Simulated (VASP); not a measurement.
# MnPt3 (Pm-3m) in VASP: single point with r2SCAN

Aim: the single point of MnPt3 with r2SCAN.

All numbers are computed with VASP 6.6.1; they aren't measurements. Logs are shortened: lines on timing, memory, paths and dates and some standing lists are left out, and cuts for length are marked.

### 1 The cell of the first run

The structure is cubic, space group Pm-3m (No. 221). The conventional cell has a = 3.910 Å, b = 3.910 Å, c = 3.910 Å, α = 90.00°, β = 90.00°, γ = 90.00°. Within 3.6 Å of Mn (site symmetry m-3m) lie 12 Pt at 2.76 Å. Pt (site symmetry 4/mmm) has 4 Mn at 2.76 Å and 8 Pt at 2.76 Å within 3.6 Å.

### 2 Single point, r2SCAN, collinear spin, ferromagnetic start

The input, POSCAR:

```
MnPt3
1.0
    3.9099805679      0.0000000000      0.0000000000
    0.0000000000      3.9099805679      0.0000000000
    0.0000000000      0.0000000000      3.9099805679
Mn Pt
1 3
Direct
    0.0000000000      0.0000000000      0.0000000000
    0.0000000000      0.5000000000      0.5000000000
    0.5000000000      0.0000000000      0.5000000000
    0.5000000000      0.5000000000      0.0000000000
```

The input, INCAR.step1:

```
SYSTEM = MnPt3
PREC = Accurate
ENCUT = 520
ISMEAR = -1
SIGMA = 0.05
LREAL = .FALSE.
LASPH = .TRUE.
NELM = 150
ISPIN = 2
MAGMOM = 4 0 0 0
LMAXMIX = 4
NBANDS = 34
GGA = PE
ALGO = Normal
EDIFF = 1E-4
LWAVE = .TRUE.
LCHARG = .FALSE.
```

The input, INCAR.step2:

```
SYSTEM = MnPt3
PREC = Accurate
ENCUT = 520
EDIFF = 1E-6
ISMEAR = -1
SIGMA = 0.05
LREAL = .FALSE.
LASPH = .TRUE.
NELM = 150
ALGO = Normal
ISIF = 2
LWAVE = .FALSE.
LCHARG = .FALSE.
ISPIN = 2
MAGMOM = 4 0 0 0
LORBIT = 11
LMAXMIX = 4
METAGGA = R2SCAN
LMIXTAU = .TRUE.
NBANDS = 34
ISTART = 1
```

The input, KPOINTS:

```
regular mesh
0
G
  9 9 9
  0 0 0
```

Potentials or basis: VASP PAW PBE potentials, release 64 (Mn_pv, Pt).

The run is started by

```console
cat potpaw_PBE.64/Mn_pv/POTCAR potpaw_PBE.64/Pt/POTCAR > POTCAR
cp INCAR.step1 INCAR
mpirun -np 1 vasp_std > vasp.out
cp INCAR.step2 INCAR
mpirun -np 1 vasp_std > vasp.out
```

OUTCAR:

```text
SYSTEM = MnPt3
   PREC = Accurate
   ENCUT = 520
   EDIFF = 1E-6
   ISMEAR = -1
   LREAL = .FALSE.
   LASPH = .TRUE.
   NELM = 150
   ISIF = 2
   ISPIN = 2
   LORBIT = 11
   METAGGA = R2SCAN
   ISTART = 1

 ion  position               nearest neighbor table
   1  0.000  0.000  0.000-   2 2.76   3 2.76   4 2.76   2 2.76   3 2.76   2 2.76   4 2.76   2 2.76
                             3 2.76   4 2.76   3 2.76   4 2.76
   2  0.000  0.500  0.500-   1 2.76   3 2.76   4 2.76   1 2.76   4 2.76   1 2.76   3 2.76   1 2.76
                             3 2.76   4 2.76   4 2.76   3 2.76
   3  0.500  0.000  0.500-   1 2.76   2 2.76   4 2.76   1 2.76   4 2.76   2 2.76   4 2.76   4 2.76
                             1 2.76   2 2.76   1 2.76   2 2.76
   4  0.500  0.500  0.000-   1 2.76   2 2.76   3 2.76   2 2.76   3 2.76   1 2.76   3 2.76   3 2.76
                             1 2.76   2 2.76   2 2.76   1 2.76

  LATTYP: Found a simple cubic cell.
 ALAT       =     3.9099805679

  Lattice vectors:

 A1 = (   3.9099805679,   0.0000000000,   0.0000000000)
 A2 = (   0.0000000000,   3.9099805679,   0.0000000000)
 A3 = (   0.0000000000,   0.0000000000,   3.9099805679)

Analysis of symmetry for initial positions (statically):
=====================================================================
 Subroutine PRICEL returns:
 Original cell was already a primitive cell.

 Routine SETGRP: Setting up the symmetry group for a
 simple cubic supercell.

 Subroutine GETGRP returns: Found 48 space group operations
 (whereof 48 operations were pure point group operations)
 out of a pool of 48 trial point group operations.

The static configuration has the point symmetry O_h .

Analysis of symmetry for dynamics (positions and initial velocities):
=====================================================================
 Subroutine PRICEL returns:
 Original cell was already a primitive cell.

 Routine SETGRP: Setting up the symmetry group for a
 simple cubic supercell.

 Subroutine GETGRP returns: Found 48 space group operations
 (whereof 48 operations were pure point group operations)
 out of a pool of 48 trial point group operations.

The dynamic configuration has the point symmetry O_h .

Analysis of structural, dynamic, and magnetic symmetry:
=====================================================================
 Subroutine PRICEL returns:
 Original cell was already a primitive cell.

 Routine SETGRP: Setting up the symmetry group for a
 simple cubic supercell.

 Subroutine GETGRP returns: Found 48 space group operations
 (whereof 48 operations were pure point group operations)
 out of a pool of 48 trial point group operations.

The overall configuration has the point symmetry O_h .

 Subroutine INISYM returns: Found 48 space group operations
 (whereof 48 operations are pure point group operations),
 and found     1 'primitive' translations

----------------------------------------------------------------------------------------

                                     Primitive cell

  volume of cell :      59.7756

  direct lattice vectors                    reciprocal lattice vectors
     3.909980568  0.000000000  0.000000000     0.255755747  0.000000000  0.000000000
     0.000000000  3.909980568  0.000000000     0.000000000  0.255755747  0.000000000
     0.000000000  0.000000000  3.909980568     0.000000000  0.000000000  0.255755747

  length of vectors
     3.909980568  3.909980568  3.909980568     0.255755747  0.255755747  0.255755747

  position of ions in fractional coordinates (direct lattice)
     0.000000000  0.000000000  0.000000000
     0.000000000  0.500000000  0.500000000
     0.500000000  0.000000000  0.500000000
     0.500000000  0.500000000  0.000000000

  ion indices of the primitive-cell ions
   primitive index   ion index
                 1           1
                 2           2
                 3           3
                 4           4

----------------------------------------------------------------------------------------

 KPOINTS: regular mesh

Automatic generation of k-mesh.
 Grid dimensions read from file:
 generate k-points for:    9    9    9

 Generating k-lattice:

  Cartesian coordinates                     Fractional coordinates (reciprocal lattice)
     0.028417305  0.000000000  0.000000000     0.111111111  0.000000000  0.000000000
     0.000000000  0.028417305  0.000000000     0.000000000  0.111111111  0.000000000
     0.000000000  0.000000000  0.028417305     0.000000000  0.000000000  0.111111111

  Length of vectors
     0.028417305  0.028417305  0.028417305

  Shift w.r.t. Gamma in fractional coordinates (k-lattice)
     0.000000000  0.000000000  0.000000000

 Subroutine IBZKPT returns following result:
 ===========================================

 Found     35 irreducible k-points:

 Following reciprocal coordinates:
            Coordinates               Weight
  0.000000  0.000000  0.000000      1.000000
  0.111111  0.000000  0.000000      6.000000
  0.222222  0.000000  0.000000      6.000000
  0.333333  0.000000  0.000000      6.000000
  0.444444  0.000000  0.000000      6.000000
  0.111111  0.111111  0.000000     12.000000
[... 16 lines left out ...]
  0.333333  0.333333  0.111111     24.000000
  0.444444  0.333333  0.111111     48.000000
 [... further k-points ...]
   k-points           NKPTS =     35   k-points in BZ     NKDIM =     35   number of bands    NBANDS=     34
   number of dos      NEDOS =    301   number of ions     NIONS =      4
   total plane-waves  NPLWV =  27000
   dimension x,y,z NGX =    30 NGY =   30 NGZ =   30
   dimension x,y,z NGXF=    60 NGYF=   60 NGZF=   60
   ions per type =               1   3
   NGX,Y,Z   is equivalent  to a cutoff of  12.76, 12.76, 12.76 a.u.
   NGXF,Y,Z  is equivalent  to a cutoff of  25.51, 25.51, 25.51 a.u.
 SYSTEM =  MnPt3
   PREC   = accura    normal or accurate (medium, high low for compatibility)
   ISTART =      1    job   : 0-new  1-cont  2-samecut
   ICHARG =      0    charge: 1-file 2-atom 10-const
   ISPIN  =      2    spin polarized calculation?
   LNONCOLLINEAR =      F non collinear calculations
   LSORBIT =      F    spin-orbit coupling
   LASPH  =      T    aspherical Exc in radial PAW
   ENCUT  =  520.0 eV  38.22 Ry    6.18 a.u.   7.27  7.27  7.27*2*pi/ulx,y,z
   NELM   =    150;   NELMIN=  2; NELMDL=  0     # of ELM steps
   EDIFF  = 0.1E-05   stopping-criterion for ELM
   LREAL  =      F    real-space projection
   EDIFFG = 0.1E-04   stopping-criterion for IOM
   NSW    =      0    number of steps for IOM
   IBRION =     -1    ionic relax: 0-MD 1-quasi-New 2-CG
   NFREE  =      0    steps in history (QN), initial steepest desc. (CG)
   ISIF   =      2    stress and relaxation
   ISYM   =      2    0-nonsym 1-usesym 2-fastsym
   POTIM  = 0.5000    time-step for ionic-motion
   TEBEG  =    0.0;   TEEND  =   0.0 temperature during run
   PSTRESS=    0.0 pullay stress
   NELECT =      43.0000    total number of electrons
   NUPDOWN=      -1.0000    fix difference up-down
   EMIN   =  10.00;   EMAX   =-10.00  energy-range for DOS
   EFERMI =   0.00;   METHOD = LEGACY
   ISMEAR =    -1;   SIGMA  =   0.05  broadening in eV -4-tet -1-fermi 0-gaus
   EFERMI_NEDOS =   21; number of points for ismear=-14 and -15
   IALGO  =     38    algorithm
   IMIX   =      4    mixing-type and parameters
     AMIX     =   0.40;   BMIX     =  1.00
     AMIX_MAG =   1.60;   BMIX_MAG =  1.00
  volume/ion in A,a.u.               =      14.94       100.85
  Fermi-wavevector in a.u.,A,eV,Ry     =   1.466864  2.771970 29.275502  2.151689
  Thomas-Fermi vector in A             =   2.582550
   LORBIT       =     11    0 simple, 1 ext, 2 COOP (PROOUT), +10 PAW based schemes
   METAGGA = R2SCAN    functional components
   LHFCALC =     F    Hartree Fock is set to
   AEXX    =    0.0000 exact exchange contribution
   IVDW    =     0    specifies the selected vdW correction
   LEPSILON=     F    determine dielectric tensor
   LRPA    =     F    only Hartree local field effects (RPA)
 spin polarized calculation
  energy-cutoff  :      520.00
  volume of cell :       59.78
 maximum number of plane-waves:      1629
 NGX is ok and might be reduce to    30
   NGX = 15   NGY = 15   NGZ = 15

 number of electron      42.9999971 magnetization       4.6216186

 Free energy of the ion-electron system (eV)
  ---------------------------------------------------
  ext. energy  EPLUGINS =         0.00000000
  ---------------------------------------------------
  free energy    TOTEN  =      -171.42370182 eV

  energy without entropy =     -171.40500260  energy(sigma->0) =     -171.41435221

 E-fermi :  10.1136     XC(G=0): -14.2811

 val. band max:       10.1119965107   @ k =   0.4444   0.3333   0.2222
 cond. band min:      10.1141282096   @ k =   0.1111   0.0000   0.0000
 fundamental gap:      0.0021316990
 Fermi energy:        10.1136025439

 spin component 1

 k-point     1 :       0.0000    0.0000    0.0000
  band No.  band energies     occupation
      1     -42.1799      1.00000
      2     -42.1799      1.00000
      3     -42.1799      1.00000
      4       0.1583      1.00000
      5       3.0116      1.00000
      6       3.5128      1.00000
[... 853 lines left out ...]
     32      22.5699      0.00000
     33      23.3912      0.00000

 [... further k-points ...]

 spin component 2

 k-point     1 :       0.0000    0.0000    0.0000
  band No.  band energies     occupation
      1     -36.5088      1.00000
      2     -36.5088      1.00000
      3     -36.5088      1.00000
      4       0.1583      1.00000
      5       3.1384      1.00000
      6       4.0091      1.00000
[... 853 lines left out ...]
     32      23.3088      0.00000
     33      23.8824      0.00000

 [... further k-points ...]

 [bands above 33 left out]

------------------------ aborting loop because EDIFF is reached ----------------------------------------

  FORCE on cell =-STRESS in cart. coord.  units (eV):
  Direction    XX          YY          ZZ          XY          YZ          ZX
  --------------------------------------------------------------------------------------
  -------------------------------------------------------------------------------------
  Total        0.1802979      0.1802979      0.1802979      0.0000000      0.0000000      0.0000000
  in kB        4.8325616      4.8325616      4.8325616      0.0000000      0.0000000      0.0000000
  external PRESSURE =       4.8325616 kB  Pullay stress =       0.0000000 kB

 VOLUME and BASIS-vectors are now :
 -----------------------------------------------------------------------------
  energy-cutoff  :      520.00
  volume of cell :       59.78
      direct lattice vectors                 reciprocal lattice vectors
     3.909980568  0.000000000  0.000000000     0.255755747  0.000000000  0.000000000
     0.000000000  3.909980568  0.000000000     0.000000000  0.255755747  0.000000000
     0.000000000  0.000000000  3.909980568     0.000000000  0.000000000  0.255755747

 POSITION                                       TOTAL-FORCE (eV/Angst)
 -----------------------------------------------------------------------------------
      0.00000      0.00000      0.00000         0.000000      0.000000      0.000000
      0.00000      1.95499      1.95499         0.000000      0.000000      0.000000
      1.95499      0.00000      1.95499         0.000000      0.000000      0.000000
      1.95499      1.95499      0.00000         0.000000      0.000000      0.000000
 -----------------------------------------------------------------------------------
    total drift:                                0.000000      0.000000     -0.000000

  FREE ENERGIE OF THE ION-ELECTRON SYSTEM (eV)
  ---------------------------------------------------
  free  energy   TOTEN  =      -171.4237018205 eV

  energy  without entropy=     -171.4050026044  energy(sigma->0) =     -171.41435221

 total charge

# of ion       s       p       d       tot
------------------------------------------
    1        0.302   6.237   4.923  11.462
    2        0.675   0.608   8.063   9.346
    3        0.675   0.608   8.063   9.346
    4        0.675   0.608   8.063   9.346
--------------------------------------------------
tot          2.328   8.061  29.112  39.501

 magnetization (x)

# of ion       s       p       d       tot
------------------------------------------
    1        0.021   0.034   3.997   4.053
    2       -0.022  -0.043   0.221   0.156
    3       -0.022  -0.043   0.221   0.156
    4       -0.022  -0.043   0.221   0.156
--------------------------------------------------
tot         -0.045  -0.095   4.661   4.521
```

It took 16 min on 1 thread of Intel Xeon 8259CL, shared host; peak memory 0.27 GiB.

What came out:

| Quantity | Value |
| --- | --- |
| Free energy | -171.4237 eV |
| Pressure | 0.5 GPa |
| Net moment | 4.62 μB per cell |
| Site moments | Mn +4.05; Pt +0.16 μB |
| Valence electrons inside the program's atomic spheres | Mn 11.46; Pt 9.35 |

Caveat: the PAW data sets were made with another functional, which shifts forces and pressure a little; spin-orbit coupling is left out, which moves the levels of the heavy elements.
